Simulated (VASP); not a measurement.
# Li7CaNb8O24 (a cell with a defect) in VASP: single point with PBE

Aim: the single point of Li7CaNb8O24 (a cell with a defect) with PBE.

All numbers are computed with VASP 6.6.1; they aren't measurements. Logs are shortened: lines on timing, memory, paths and dates and some standing lists are left out, and cuts for length are marked.

## 1. The cell of the first run

The cell holds a defect, 40 atoms: a = 5.550 Å, b = 11.101 Å, c = 11.101 Å, α = 55.75°, β = 55.75°, γ = 55.75°.

## 2. Single point, PBE

File INCAR:

```
ALGO = Normal
EDIFF = 1E-6
ENCUT = 520
GGA = PE
ISIF = 2
ISMEAR = -1
LASPH = T
LCHARG = F
LREAL = Auto
LWAVE = F
NBANDS = 166
NELECT = 278.0
NELM = 100
PREC = Accurate
SIGMA = 0.01
```

File KPOINTS:

```
Automatic mesh
0
Gamma
  1 1 1
  0.25 0.25 0.25
```

File POSCAR:

```
Li7CaNb8O24
1.0
    2.5949501352      1.4981951591      4.6722232478
   -5.1899002704      2.9963903182      9.3444464955
    0.0000000000     -5.9927806363      9.3444464955
Li Nb O Ca
7 8 24 1
Direct
    0.7173894886      0.3642915926      0.3607509457
    0.2116973972      0.1116892976      0.1090482545
    0.7338275848      0.3622231190      0.8524619527
    0.2266306820      0.1120840394      0.6026036804
    0.7083574627      0.8600109969      0.3670260193
    0.2111697661      0.6087364932      0.1153724877
    0.7174316360      0.8517489307      0.8605915952
    1.0249914742      0.4967226187      0.4942901977
    0.5023426335      0.2493767022      0.2472302775
    0.9922707869      0.4921191424      1.0121587250
    0.5158042177      0.2379922194      0.7552842201
    0.9837090188      1.0126728101      0.4954140082
    0.5001695440      0.7597042406      0.2408216084
    0.9977741063      0.9998641205      1.0005515503
    0.4771716842      0.7506680714      0.7569823680
    0.2939249248      0.3182553119      0.4417493782
    0.6268105150      0.4452762764      0.1449325041
    0.8890820793      0.1446917447      0.3128021191
    0.3880609256      0.0737454773      0.3892534988
    0.7776924409      0.1953964635      0.0670822590
    0.1337695499      0.3906516507      0.1961393322
    0.2690223648      0.3218938107      0.9421750276
    0.6844551723      0.4263289248      0.6450915052
    0.8993141807      0.1343830668      0.8180494731
    0.3977181215      0.0633485061      0.8893094586
    0.7858591743      0.1937816564      0.5673314100
    0.1680185915      0.3875716790      0.6911916014
    0.2872147217      0.8394862957      0.4270344608
    0.6365351989      0.9479358393      0.1330109271
    0.8824584642      0.6378642379      0.3265388859
    0.3888119776      0.5763737730      0.3897842962
    0.7803866455      0.6943640443      0.0711808604
    0.1340417646      0.8899911540      0.1938073336
    0.2645994538      0.8201913318      0.9457281760
    0.6466270842      0.9419903051      0.6330791388
    0.8492912338      0.6407251045      0.8406522320
    0.3796228479      0.5683866101      0.8845858099
    0.7717278328      0.6895931362      0.5790390584
    0.1329098198      0.8837353200      0.6933183566
    0.2367875115      0.6168738855      0.6192850061
```

Potentials or basis: VASP PAW PBE potentials, release 64 (Li_sv, Nb_sv, O, Ca_sv).

The run is started by

```console
cat potpaw_PBE.64/Li_sv/POTCAR potpaw_PBE.64/Nb_sv/POTCAR potpaw_PBE.64/O/POTCAR potpaw_PBE.64/Ca_sv/POTCAR > POTCAR
mpirun -np 1 vasp_std > vasp.out
```

OUTCAR:

```text
EDIFF = 1E-6
   ENCUT = 520
   GGA = PE
   ISIF = 2
   ISMEAR = -1
   LASPH = T
   LREAL = Auto
   NELECT = 278.0
   NELM = 100
   PREC = Accurate

 ion  position               nearest neighbor table
   1  0.717  0.364  0.361-  21 2.04  26 2.07  31 2.08  16 2.25  17 2.29
   2  0.212  0.112  0.109-  18 2.02  29 2.07  22 2.07  20 2.27
   3  0.734  0.362  0.852-  37 2.07  20 2.08  27 2.11  23 2.13
   4  0.227  0.112  0.603-  16 2.04  35 2.08  24 2.09  19 2.22  26 2.27
   5  0.708  0.860  0.367-  19 2.07  38 2.10  33 2.11  28 2.15
   6  0.211  0.609  0.115-  17 2.05  30 2.07  34 2.08  32 2.26  21 2.27
   7  0.717  0.852  0.861-  39 2.06  32 2.07  25 2.07  36 2.13
   8  0.025  0.497  0.494-  16 1.87  30 1.88  23 1.90  31 2.10  27 2.18  38 2.20
   9  0.502  0.249  0.247-  19 1.87  20 1.89  21 1.91  18 2.12  17 2.13  16 2.15
  10  0.992  0.492  0.012-  17 1.88  22 1.89  36 1.92  21 2.07  37 2.15  32 2.16
  11  0.516  0.238  0.755-  25 1.87  27 1.90  26 1.91  24 2.09  22 2.14  23 2.19
  12  0.984  0.013  0.495-  18 1.88  35 1.88  28 1.92  26 2.05  19 2.17  39 2.18
  13  0.500  0.760  0.241-  32 1.86  33 1.88  31 1.93  29 2.08  28 2.14  30 2.20
  14  0.998  1.000  0.001-  29 1.88  24 1.89  34 1.89  33 2.12  20 2.13  25 2.16
  15  0.477  0.751  0.757-  39 1.87  37 1.88  38 1.91  34 2.10  36 2.16  35 2.19
  16  0.294  0.318  0.442-   8 1.87   4 2.04   9 2.15   1 2.25
  17  0.627  0.445  0.145-  10 1.88   6 2.05   9 2.13   1 2.29
  18  0.889  0.145  0.313-  12 1.88   2 2.02   9 2.12
  19  0.388  0.074  0.389-   9 1.87   5 2.07  12 2.17   4 2.22
  20  0.778  0.195  0.067-   9 1.89   3 2.08  14 2.13   2 2.27
  21  0.134  0.391  0.196-   9 1.91   1 2.04  10 2.07   6 2.27
  22  0.269  0.322  0.942-  10 1.89   2 2.07  11 2.14
  23  0.684  0.426  0.645-   8 1.90   3 2.13  11 2.19  40 2.22
  24  0.899  0.134  0.818-  14 1.89   4 2.09  11 2.09
  25  0.398  0.063  0.889-  11 1.87   7 2.07  14 2.16
  26  0.786  0.194  0.567-  11 1.91  12 2.05   1 2.07   4 2.27
  27  0.168  0.388  0.691-  11 1.90   3 2.11   8 2.18  40 2.39
  28  0.287  0.839  0.427-  12 1.92  13 2.14   5 2.15  40 2.22
  29  0.637  0.948  0.133-  14 1.88   2 2.07  13 2.08
  30  0.882  0.638  0.327-   8 1.88   6 2.07  13 2.20
  31  0.389  0.576  0.390-  13 1.93   1 2.08   8 2.10  40 2.42
  32  0.780  0.694  0.071-  13 1.86   7 2.07  10 2.16   6 2.26
  33  0.134  0.890  0.194-  13 1.88   5 2.11  14 2.12
  34  0.265  0.820  0.946-  14 1.89   6 2.08  15 2.10
  35  0.647  0.942  0.633-  12 1.88   4 2.08  15 2.19
  36  0.849  0.641  0.841-  10 1.92   7 2.13  15 2.16  40 2.21
  37  0.380  0.568  0.885-  15 1.88   3 2.07  10 2.15
  38  0.772  0.690  0.579-  15 1.91   5 2.10   8 2.20  40 2.46
  39  0.133  0.884  0.693-  15 1.87   7 2.06  12 2.18
  40  0.237  0.617  0.619-  36 2.21  28 2.22  23 2.22  27 2.39  31 2.42  38 2.46

  LATTYP: Found a base centered monoclinic cell.
 ALAT       =    15.1977748150
 B/A-ratio  =     0.6829815988
 C/A-ratio  =     0.3652177897
 COS(beta)  =    -0.0918250334

  Lattice vectors:

 A1 = (   7.7848504056,  -1.4981951591,  -4.6722232477)
 A2 = (   2.5949501352,   7.4909757954,  -4.6722232477)
 A3 = (   2.5949501352,   1.4981951591,   4.6722232478)

Analysis of symmetry for initial positions (statically):
=====================================================================
 Subroutine PRICEL returns:
 Original cell was already a primitive cell.

 Routine SETGRP: Setting up the symmetry group for a
 base centered monoclinic supercell.

 Subroutine GETGRP returns: Found  1 space group operations
 (whereof  1 operations were pure point group operations)
 out of a pool of  4 trial point group operations.

The static configuration has the point symmetry C_1 .

Analysis of symmetry for dynamics (positions and initial velocities):
=====================================================================
 Subroutine PRICEL returns:
 Original cell was already a primitive cell.

 Routine SETGRP: Setting up the symmetry group for a
 base centered monoclinic supercell.

 Subroutine GETGRP returns: Found  1 space group operations
 (whereof  1 operations were pure point group operations)
 out of a pool of  4 trial point group operations.

The dynamic configuration has the point symmetry C_1 .

 Subroutine INISYM returns: Found  1 space group operations
 (whereof  1 operations are pure point group operations),
 and found     1 'primitive' translations

----------------------------------------------------------------------------------------

                                     Primitive cell

  volume of cell :     435.9455

  direct lattice vectors                    reciprocal lattice vectors
     2.594950135  1.498195159  4.672223248     0.192681930  0.111244964  0.071343623
    -5.189900270  2.996390318  9.344446495    -0.096340965  0.055622482  0.035671811
     0.000000000 -5.992780636  9.344446495    -0.000000000 -0.111244964  0.035671811

  length of vectors
     5.550497727 11.100995454 11.100995454     0.233648626  0.116824313  0.116824313

  position of ions in fractional coordinates (direct lattice)
     0.717389489  0.364291593  0.360750946
     0.211697397  0.111689298  0.109048255
     0.733827585  0.362223119  0.852461953
     0.226630682  0.112084039  0.602603680
     0.708357463  0.860010997  0.367026019
     0.211169766  0.608736493  0.115372488
[... 32 lines left out ...]
     0.132909820  0.883735320  0.693318357
     0.236787511  0.616873885  0.619285006

  ion indices of the primitive-cell ions
   primitive index   ion index
                 1           1
                 2           2
                 3           3
                 4           4
                 5           5
                 6           6
[... 32 lines left out ...]
                39          39
                40          40

----------------------------------------------------------------------------------------

 KPOINTS: Automatic mesh

Automatic generation of k-mesh.
 Grid dimensions read from file:
 generate k-points for:    1    1    1

 Generating k-lattice:

  Cartesian coordinates                     Fractional coordinates (reciprocal lattice)
     0.192681930  0.111244964  0.071343623     1.000000000  0.000000000  0.000000000
    -0.096340965  0.055622482  0.035671811     0.000000000  1.000000000  0.000000000
    -0.000000000 -0.111244964  0.035671811     0.000000000  0.000000000  1.000000000

  Length of vectors
     0.233648626  0.116824313  0.116824313

  Shift w.r.t. Gamma in fractional coordinates (k-lattice)
     0.250000000  0.250000000  0.250000000

 Subroutine IBZKPT returns following result:
 ===========================================

 Found      1 irreducible k-points:

 Following reciprocal coordinates:
            Coordinates               Weight
  0.250000  0.250000  0.250000      2.000000
   k-points           NKPTS =      1   k-points in BZ     NKDIM =      1   number of bands    NBANDS=    166
   number of dos      NEDOS =    301   number of ions     NIONS =     40
   total plane-waves  NPLWV = 296352
   dimension x,y,z NGX =    42 NGY =   84 NGZ =   84
   dimension x,y,z NGXF=    84 NGYF=  168 NGZF=  168
   ions per type =               7   8  24   1
   NGX,Y,Z   is equivalent  to a cutoff of  12.58, 12.58, 12.58 a.u.
   NGXF,Y,Z  is equivalent  to a cutoff of  25.16, 25.16, 25.16 a.u.
 SYSTEM =  unknown system
   PREC   = accura    normal or accurate (medium, high low for compatibility)
   ISTART =      0    job   : 0-new  1-cont  2-samecut
   ICHARG =      2    charge: 1-file 2-atom 10-const
   ISPIN  =      1    spin polarized calculation?
   LNONCOLLINEAR =      F non collinear calculations
   LSORBIT =      F    spin-orbit coupling
   LASPH  =      T    aspherical Exc in radial PAW
   ENCUT  =  520.0 eV  38.22 Ry    6.18 a.u.  10.32 20.64 20.64*2*pi/ulx,y,z
   NELM   =    100;   NELMIN=  2; NELMDL= -5     # of ELM steps
   EDIFF  = 0.1E-05   stopping-criterion for ELM
   LREAL  =      T    real-space projection
   EDIFFG = 0.1E-04   stopping-criterion for IOM
   NSW    =      0    number of steps for IOM
   IBRION =     -1    ionic relax: 0-MD 1-quasi-New 2-CG
   NFREE  =      0    steps in history (QN), initial steepest desc. (CG)
   ISIF   =      2    stress and relaxation
   ISYM   =      2    0-nonsym 1-usesym 2-fastsym
   POTIM  = 0.5000    time-step for ionic-motion
   TEBEG  =    0.0;   TEEND  =   0.0 temperature during run
   PSTRESS=    0.0 pullay stress
   NELECT =     278.0000    total number of electrons
   NUPDOWN=      -1.0000    fix difference up-down
   EMIN   =  10.00;   EMAX   =-10.00  energy-range for DOS
   EFERMI =   0.00;   METHOD = LEGACY
   ISMEAR =    -1;   SIGMA  =   0.01  broadening in eV -4-tet -1-fermi 0-gaus
   EFERMI_NEDOS =   21; number of points for ismear=-14 and -15
   IALGO  =     38    algorithm
   IMIX   =      4    mixing-type and parameters
     AMIX     =   0.40;   BMIX     =  1.00
     AMIX_MAG =   1.60;   BMIX_MAG =  1.00
  volume/ion in A,a.u.               =      10.90        73.55
  Fermi-wavevector in a.u.,A,eV,Ry     =   1.409113  2.662837 27.015704  1.985598
  Thomas-Fermi vector in A             =   2.531202
   LORBIT       =      0    0 simple, 1 ext, 2 COOP (PROOUT), +10 PAW based schemes
   GGA     = PE    functional components
   LHFCALC =     F    Hartree Fock is set to
   AEXX    =    0.0000 exact exchange contribution
   IVDW    =     0    specifies the selected vdW correction
   LEPSILON=     F    determine dielectric tensor
   LRPA    =     F    only Hartree local field effects (RPA)
 non-spin polarized calculation
  energy-cutoff  :      520.00
  volume of cell :      435.95
 maximum number of plane-waves:     11741
 NGX is ok and might be reduce to    42
   NGX = 21   NGY = 41   NGZ = 41

 number of electron     277.9999985 magnetization

 Free energy of the ion-electron system (eV)
  ---------------------------------------------------
  ext. energy  EPLUGINS =         0.00000000
  ---------------------------------------------------
  free energy    TOTEN  =      -327.66025333 eV

  energy without entropy =     -327.66025333  energy(sigma->0) =     -327.66025333

 E-fermi :   3.8238     XC(G=0): -10.7723

 val. band max:        3.5052189955   @ k =   0.2500   0.2500   0.2500
 cond. band min:       7.0919528032   @ k =   0.2500   0.2500   0.2500
 fundamental gap:      3.5867338077
 Fermi energy:         3.8238417737

 k-point     1 :       0.2500    0.2500    0.2500
  band No.  band energies     occupation
      1     -50.7083      2.00000
      2     -50.7008      2.00000
      3     -50.6844      2.00000
      4     -50.6632      2.00000
      5     -50.6539      2.00000
      6     -50.6495      2.00000
[... 143 lines left out ...]
    150       8.0793      0.00000
    151       8.1426      0.00000
 [bands above 151 left out]

------------------------ aborting loop because EDIFF is reached ----------------------------------------

  FORCE on cell =-STRESS in cart. coord.  units (eV):
  Direction    XX          YY          ZZ          XY          YZ          ZX
  --------------------------------------------------------------------------------------
  -------------------------------------------------------------------------------------
  Total        0.3238065      1.2173916     -6.4902163     -0.1024331     -0.0005352     -0.0726145
  in kB        1.1900466      4.4741304    -23.8526984     -0.3764597     -0.0019669     -0.2668712
  external PRESSURE =      -6.0628405 kB  Pullay stress =       0.0000000 kB

 VOLUME and BASIS-vectors are now :
 -----------------------------------------------------------------------------
  energy-cutoff  :      520.00
  volume of cell :      435.95
      direct lattice vectors                 reciprocal lattice vectors
     2.594950135  1.498195159  4.672223248     0.192681930  0.111244964  0.071343623
    -5.189900270  2.996390318  9.344446495    -0.096340965  0.055622482  0.035671811
     0.000000000 -5.992780636  9.344446495    -0.000000000 -0.111244964  0.035671811

 POSITION                                       TOTAL-FORCE (eV/Angst)
 -----------------------------------------------------------------------------------
     -0.02905      0.00445     10.12693        -0.000105     -0.001300     -0.004656
     -0.03031     -0.00167      3.05177         0.001863     -0.002202     -0.001867
      0.02434     -2.92384     14.77917         0.001837     -0.001330     -0.000442
      0.00639     -2.93589      7.73723        -0.002788     -0.000543     -0.003149
     -2.62522      1.43868     14.77559        -0.000091     -0.000505     -0.003465
     -2.61131      1.44898      7.75303        -0.001445     -0.003202     -0.005051
[... 32 lines left out ...]
     -4.24160     -1.30776     15.35768         0.001793      0.016487     -0.012188
     -2.58706     -1.50809     12.65754        -0.002428      0.004134      0.012764
 -----------------------------------------------------------------------------------
    total drift:                                0.003828     -0.007704     -0.012412

  FREE ENERGIE OF THE ION-ELECTRON SYSTEM (eV)
  ---------------------------------------------------
  free  energy   TOTEN  =      -327.6602533292 eV

  energy  without entropy=     -327.6602533292  energy(sigma->0) =     -327.66025333
```

It took 10 min on 1 thread of Intel Xeon 8259CL, shared host; peak memory 0.66 GiB.

What came out:

```yaml
Free_energy: -327.6603 eV
Largest_force: 0.056 eV/Å
```

Forces in eV/Å, atoms in the order of the input:
```
Li   0.000 -0.001 -0.005
Li   0.002 -0.002 -0.002
Li   0.002 -0.001  0.000
Li  -0.003 -0.001 -0.003
Li   0.000 -0.001 -0.003
Li  -0.001 -0.003 -0.005
Li  -0.001 -0.002 -0.002
Nb  -0.004 -0.003  0.012
Nb   0.010  0.000  0.031
Nb  -0.010 -0.003  0.033
Nb  -0.004 -0.003  0.041
Nb  -0.006 -0.008  0.032
Nb  -0.015 -0.010  0.037
Nb   0.001 -0.002  0.019
Nb   0.002 -0.012  0.023
O   -0.001  0.013 -0.009
O    0.011  0.002 -0.009
O   -0.010 -0.009 -0.008
O   -0.009 -0.003 -0.004
O    0.001 -0.006 -0.008
O   -0.001  0.013 -0.013
O    0.004  0.015 -0.014
O    0.049  0.000  0.001
O   -0.003 -0.010 -0.009
O   -0.012 -0.001 -0.012
O    0.013 -0.007 -0.010
O    0.015 -0.001 -0.022
O   -0.020  0.052 -0.001
O    0.015  0.004 -0.008
O   -0.004 -0.004 -0.008
O   -0.006  0.012 -0.017
O    0.019 -0.002 -0.015
O    0.005  0.010 -0.009
O   -0.002  0.012 -0.008
O    0.006  0.000 -0.010
O   -0.026 -0.042  0.006
O   -0.011 -0.001 -0.007
O   -0.005 -0.013 -0.015
O    0.002  0.016 -0.012
Ca  -0.002  0.004  0.013
```

Caveat: the k points lie up to 1.14 Å⁻¹ apart; the cell carries a net charge on a neutralising background, which shifts energy and pressure; the cell is charged against a uniform background, so pressure and absolute levels hang on convention; the cutoff is under 1.25 times the usual one of these potentials, so pressure, stress and relaxed cells hold a basis-set (Pulay) error.
